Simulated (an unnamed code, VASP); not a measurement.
# Cross-check of SnS between VASP and the unnamed code, part 2 of 2

Wanted: the spread between two codes on one cell, functional and k mesh.

VASP 6.6.1 and the unnamed code.

So far: The starting structure; the unnamed code: band structure, HSE06, spin-orbit coupling.

**3. VASP: band structure, HSE06, spin-orbit coupling**

Level of this step: HSE06, spin-orbit coupling; plane waves and PAW (Sn_d, S) (VASP).

The same cell, functional, mesh and smearing now go to VASP, with its own data sets and cutoff.

Lines of VASP's logs that name or quote its potential files are left out.

Contents of INCAR:

```
SYSTEM = SnS
PREC = Accurate
ENCUT = 350
EDIFF = 1E-06
NELM = 100
ISMEAR = 0
SIGMA = 0.03
LREAL = .FALSE.
ALGO = Normal
LHFCALC = .TRUE.
AEXX = 0.25
GGA = PE
HFSCREEN = 0.2
LASPH = .TRUE.
LNONCOLLINEAR = .TRUE.
MAGMOM = 0 0 0 0 0 0
NBANDS = 32
GGA_COMPAT = .FALSE.
LSORBIT = .TRUE.
PRECFOCK = Fast
LORBIT = 11
LWAVE = .FALSE.
LCHARG = .FALSE.
KPAR = 4
```

Contents of POSCAR:

```
SnS
1.0
    0.0000000000      2.9000000000      2.9000000000
    2.9000000000      0.0000000000      2.9000000000
    2.9000000000      2.9000000000      0.0000000000
Sn S
1 1
Direct
    0.5000000000      0.5000000000      0.5000000000
    0.0000000000      0.0000000000      0.0000000000
```

Contents of KPOINTS:

```
Automatic mesh
0
Gamma
4 4 4
0 0 0
```

Contents of KPOINTS_OPT:

```
Line mode
10
Line-mode
Reciprocal
  0.00000000   0.00000000   0.00000000 GAMMA
  0.50000000   0.00000000   0.50000000 X

  0.50000000   0.00000000   0.50000000 X
  0.50000000   0.25000000   0.75000000 W

  0.50000000   0.25000000   0.75000000 W
  0.37500000   0.37500000   0.75000000 K

  0.37500000   0.37500000   0.75000000 K
  0.00000000   0.00000000   0.00000000 GAMMA

  0.00000000   0.00000000   0.00000000 GAMMA
  0.50000000   0.50000000   0.50000000 L

  0.50000000   0.50000000   0.50000000 L
  0.62500000   0.25000000   0.62500000 U

  0.62500000   0.25000000   0.62500000 U
  0.50000000   0.25000000   0.75000000 W

  0.50000000   0.25000000   0.75000000 W
  0.50000000   0.50000000   0.50000000 L

  0.50000000   0.50000000   0.50000000 L
  0.37500000   0.37500000   0.75000000 K

  0.62500000   0.25000000   0.62500000 U
  0.50000000   0.00000000   0.50000000 X
```

PAW data sets: Sn_d and S (PBE family, release 64).

Launch:

```
$ mpirun -np 4 vasp_ncl
```

Numbers of over 12 decimals in the logs are rounded to 6 here.

The log of the run:

```text
[banner, memory and clock lines left out]
running    4 mpi-ranks, on    1 nodes
 distrk:  each k-point on    1 cores,    4 groups
 distr:  one band on    1 cores,    1 groups

 POSCAR found type information on POSCAR SnS
 POSCAR found :  2 types and       2 ions
 LDA part: xc-table for (Slater+PW92), standard interpolation
 found WAVECAR, reading the header
 POSCAR, INCAR and KPOINTS ok, starting setup
 FFT: planning ... GRIDC
 FFT: planning ... GRID_SOFT
 FFT: planning ... GRID
 reading WAVECAR
 the WAVECAR file was read successfully
 initial charge from wavefunction
 entering main loop
       N       E                     dE             d eps       ncg     rms          rms(c)
DAV:   1    -0.105129616211E+02   -0.10513E+02   -0.10202E+00   600   0.129E+01    0.177E+00
DAV:   2    -0.105157091857E+02   -0.27476E-02   -0.73024E-02   560   0.186E+00    0.117E+00
DAV:   3    -0.105108796202E+02    0.48296E-02   -0.11175E-02   680   0.999E-01    0.762E-01
DAV:   4    -0.105105279857E+02    0.35163E-03   -0.23848E-03   616   0.419E-01    0.468E-01
DAV:   5    -0.105103366974E+02    0.19129E-03   -0.18879E-04   648   0.167E-01    0.264E-01
DAV:   6    -0.105102424099E+02    0.94287E-04   -0.78964E-05   616   0.811E-02    0.137E-01
DAV:   7    -0.105102179376E+02    0.24472E-04   -0.24232E-05   608   0.358E-02    0.705E-02
DAV:   8    -0.105102095301E+02    0.84075E-05   -0.45879E-06   560   0.170E-02    0.381E-02
DAV:   9    -0.105102072816E+02    0.22485E-05   -0.18530E-06   544   0.109E-02    0.216E-02
DAV:  10    -0.105102066080E+02    0.67364E-06   -0.54765E-07   328   0.662E-03
   1 F= -.10510207E+02 E0= -.10510207E+02  d E =-.900494E-29  mag=     0.0000     0.0000     0.0000
 Start KPOINTS_OPT (optional k-point list driver)
k-point batch [1-8\100]
       N       E                     dE             ncg
DAV:   1     0.176656170830E+03   -0.11129E+04      576
DAV:   2    -0.118521285260E+04   -0.13619E+04      520
DAV:   3    -0.139004536527E+04   -0.20483E+03      576
DAV:   4    -0.140090830232E+04   -0.10863E+02      640
DAV:   5    -0.140120946743E+04   -0.30117E+00      680
DAV:   6    -0.140122021309E+04   -0.10746E-01      744
DAV:   7    -0.140122048540E+04   -0.27231E-03      728
DAV:   8    -0.140122048938E+04   -0.39819E-05      688
DAV:   9    -0.140122048945E+04   -0.63453E-07      480
[...]
k-point batch [97-100\100]
       N       E                     dE             ncg
DAV:   1     0.232943501120E+04   -0.22137E+04      304
DAV:   2     0.164992459529E+04   -0.67951E+03      256
DAV:   3     0.155755114889E+04   -0.92373E+02      312
DAV:   4     0.155335771902E+04   -0.41934E+01      328
DAV:   5     0.155324966032E+04   -0.10806E+00      376
DAV:   6     0.155324709965E+04   -0.25607E-02      384
DAV:   7     0.155324702455E+04   -0.75099E-04      384
DAV:   8     0.155324702349E+04   -0.10602E-05      336
DAV:   9     0.155324702347E+04   -0.22329E-07      224
```

From OUTCAR (step 3):

```text
ion  position               nearest neighbor table
   1  0.500  0.500  0.500-   2 2.90   2 2.90   2 2.90   2 2.90   2 2.90   2 2.90
   2  0.000  0.000  0.000-   1 2.90   1 2.90   1 2.90   1 2.90   1 2.90   1 2.90

  LATTYP: Found a face centered cubic cell.
 ALAT       =     5.8000000000

 Subroutine GETGRP returns: Found 48 space group operations
 (whereof 48 operations were pure point group operations)

The static configuration has the point symmetry O_h .

 Found      8 irreducible k-points:

   k-points           NKPTS =      8   k-points in BZ     NKDIM =     64   number of bands    NBANDS=     32

   dimension x,y,z NGX =    28 NGY =   28 NGZ =   28
   dimension x,y,z NGXF=    56 NGYF=   56 NGZF=   56

   ENCUT  =  350.0 eV  25.72 Ry    5.07 a.u.   6.26  6.26  6.26*2*pi/ulx,y,z

   NELECT =      20.0000    total number of electrons

 k-points in reciprocal lattice and weights: Automatic mesh
   0.00000000  0.00000000  0.00000000       0.016
   0.25000000  0.00000000  0.00000000       0.125
   0.50000000  0.00000000  0.00000000       0.062
   0.25000000  0.25000000  0.00000000       0.094
   0.50000000  0.25000000  0.00000000       0.375
  -0.25000000  0.25000000  0.00000000       0.188
   0.50000000  0.50000000  0.00000000       0.047
  -0.25000000  0.50000000  0.25000000       0.094

  exchange ACFDT corr.  =         0.00000000  see jH, gK, PRB 81, 115126

 average (electrostatic) potential at core
       1 -94.6740       2 -81.7377

 E-fermi :   6.8442

 k-point     1 :       0.0000    0.0000    0.0000
  band No.  band energies     occupation
    ...
     16       3.1733      1.00000
     17       3.3481      1.00000
     18       3.3481      1.00000
     19       3.3481      1.00000
     20       3.3481      1.00000
     21      11.4762      0.00000
     22      11.4762      0.00000
     23      12.2633      0.00000
     24      12.2633      0.00000
     25      12.2633      0.00000
    ...

 k-point     2 :       0.2500    0.0000    0.0000
  band No.  band energies     occupation
    ...
     16       3.3253      1.00000
     17       3.4172      1.00000
     18       3.4172      1.00000
     19       5.2148      1.00000
     20       5.2148      1.00000
     21       9.0323      0.00000
     22       9.0323      0.00000
     23       9.5355      0.00000
     24       9.5355      0.00000
     25       9.8030      0.00000
    ...

 k-point     3 :       0.5000    0.0000    0.0000
  band No.  band energies     occupation
    ...
     16       3.4792      1.00000
     17       3.5336      1.00000
     18       3.5336      1.00000
     19       6.6117      1.00000
     20       6.6117      1.00000
     21       7.1877      0.00000
     22       7.1877      0.00000
     23       8.0977      0.00000
     24       8.0977      0.00000
     25       8.4620      0.00000
    ...

  energy-cutoff  :      350.00
  volume of cell :       48.78
      direct lattice vectors                 reciprocal lattice vectors
     0.000000000  2.900000000  2.900000000    -0.172413793  0.172413793  0.172413793
     2.900000000  0.000000000  2.900000000     0.172413793 -0.172413793  0.172413793
     2.900000000  2.900000000  0.000000000     0.172413793  0.172413793 -0.172413793

 POSITION                                       TOTAL-FORCE (eV/Angst)
 -----------------------------------------------------------------------------------
      2.90000      2.90000      2.90000         0.000000      0.000000      0.000000
      0.00000      0.00000      0.00000         0.000000      0.000000      0.000000
 -----------------------------------------------------------------------------------
    total drift:                               -0.000001     -0.000002     -0.000001

  FREE ENERGIE OF THE ION-ELECTRON SYSTEM (eV)
  ---------------------------------------------------
  free  energy   TOTEN  =       -10.5102066080 eV

  energy  without entropy=      -10.5102066080  energy(sigma->0) =      -10.51020661

 Spin-Orbit-Coupling matrix elements
 Ion:    1  E_soc:     -0.0785152
 Ion:    2  E_soc:     -0.0022651

 total charge
# of ion       s       p       d       tot
------------------------------------------
    1        1.417   0.633   9.999  12.049
    2        1.368   2.294   0.000   3.662
--------------------------------------------------
tot          2.785   2.927   9.999  15.711

 magnetization (x)
# of ion       s       p       d       tot
------------------------------------------
    1        0.000   0.000  -0.000  -0.000
    2       -0.000  -0.000   0.000  -0.000
--------------------------------------------------
tot         -0.000   0.000  -0.000  -0.000

 magnetization (y)
# of ion       s       p       d       tot
------------------------------------------
    1        0.000   0.000   0.000   0.000
    2        0.000   0.000   0.000   0.000
--------------------------------------------------
tot          0.000   0.000   0.000   0.000

 magnetization (z)
# of ion       s       p       d       tot
------------------------------------------
    1       -0.000   0.000  -0.000  -0.000
    2        0.000   0.000   0.000   0.000
--------------------------------------------------
tot         -0.000   0.000  -0.000  -0.000

[... 3 further parts left out ...]
```

The k-mesh is coarse for exact exchange; levels may shift by about 0.1 eV on a finer one.

**4. Comparison**

Known differences besides the PAW data sets themselves: spin-orbit coupling enters by fully relativistic files in the unnamed code and inside the spheres in VASP; exact exchange at q = 0 is treated differently, which shows on coarse meshes; VASP keeps PBE cores, the unnamed code makes them for the functional; the cutoff is 420 eV in the unnamed code and 350 eV in VASP; VASP takes a coarser grid for exact exchange (PRECFOCK = Fast). Total energies have different zeros and are not compared.

The two programs side by side:

| quantity | unnamed code | VASP | difference |
| --- | --- | --- | --- |
| gap over the path points (eV) | 0.171 | 0.162 | +0.010 |

Levels at points of the path, from each program's valence-band top (eV; 8 filled, then empty):

```csv
k (reciprocal lattice),unnamed code,VASP
0.000 0.000 0.000,-5.52 -5.52 -3.53 -3.53 -3.35 -3.35 -3.35 -3.35 4.74 4.74 5.57 5.57 5.57 5.57,-5.53 -5.53 -3.53 -3.53 -3.36 -3.36 -3.36 -3.36 4.77 4.77 5.56 5.56 5.56 5.56
0.500 0.000 0.500,-7.00 -7.00 -6.68 -6.68 -5.00 -5.00 -4.85 -4.85 3.12 3.12 5.66 5.66 6.13 6.13,-7.00 -7.00 -6.69 -6.69 -5.00 -5.00 -4.86 -4.86 3.11 3.11 5.68 5.68 6.12 6.12
0.500 0.222 0.722,-7.99 -7.99 -6.29 -6.29 -5.93 -5.93 -1.73 -1.73 2.05 2.05 4.53 4.53 5.00 5.00,-7.99 -7.99 -6.29 -6.29 -5.94 -5.94 -1.74 -1.74 2.05 2.05 4.52 4.52 5.00 5.00
0.403 0.347 0.750,-8.17 -8.17 -6.50 -6.50 -4.68 -4.68 -2.90 -2.90 3.08 3.08 4.08 4.08 5.34 5.34,-8.18 -8.18 -6.51 -6.51 -4.69 -4.69 -2.90 -2.90 3.08 3.08 4.07 4.07 5.34 5.34
0.125 0.125 0.250,-7.23 -7.23 -3.96 -3.96 -3.14 -3.14 -1.66 -1.66 2.50 2.50 3.08 3.08 4.31 4.31,-7.24 -7.24 -3.96 -3.96 -3.15 -3.15 -1.66 -1.66 2.50 2.50 3.08 3.08 4.31 4.31
0.278 0.278 0.278,-8.18 -8.18 -3.35 -3.35 -3.27 -3.27 -1.27 -1.27 2.02 2.02 2.55 2.55 2.84 2.84,-8.18 -8.18 -3.36 -3.36 -3.27 -3.27 -1.28 -1.28 2.03 2.03 2.55 2.55 2.83 2.83
0.556 0.389 0.556,-9.23 -9.23 -4.61 -4.61 -3.62 -3.62 -1.41 -1.41 1.33 1.33 2.32 2.32 3.78 3.78,-9.23 -9.23 -4.62 -4.62 -3.63 -3.63 -1.42 -1.42 1.33 1.33 2.32 2.32 3.77 3.77
0.583 0.250 0.667,-8.15 -8.15 -6.48 -6.48 -4.92 -4.92 -2.64 -2.64 2.87 2.87 4.13 4.13 5.30 5.30,-8.16 -8.16 -6.48 -6.48 -4.93 -4.93 -2.65 -2.65 2.87 2.87 4.13 4.13 5.30 5.30
0.500 0.306 0.694,-8.36 -8.36 -5.88 -5.88 -5.58 -5.58 -1.57 -1.57 1.72 1.72 4.53 4.53 4.76 4.76,-8.36 -8.36 -5.89 -5.89 -5.59 -5.59 -1.58 -1.58 1.72 1.72 4.53 4.53 4.75 4.75
0.500 0.472 0.528,-9.52 -9.52 -3.37 -3.37 -3.23 -3.23 0.00 0.00 0.17 0.17 1.58 1.58 2.07 2.07,-9.53 -9.53 -3.37 -3.37 -3.24 -3.24 0.00 0.00 0.16 0.16 1.58 1.58 2.06 2.06
```

Among the levels compared (up to four filled and three empty ones at each point), filled levels agree within 10 meV and empty ones within 28 meV.

**5. What came out**

```json
{"difference in gap over the path points (band structure, HSE06, spin-orbit coupling)": "0.0098 eV"}
```

The difference in gap over the path points is 0.0098 eV (band structure, HSE06, spin-orbit coupling), within the 0.08 eV picked in this series as the mark of a large difference. How closely two codes agree says nothing of how well the functional describes the real material.

[Lines on the potential files, build, host, timing and source positions are cut from VASP's logs without a mark.]

[Logs are printed without paths, hosts, clocks, repeated set-up lines and the standing remarks that a program may print on its own settings, such as how far it seeks lower states.]

[Hosts, paths, dates, database ids (printed as entryN), source tags and the programs' standing remarks are cut or masked in the printed files.]
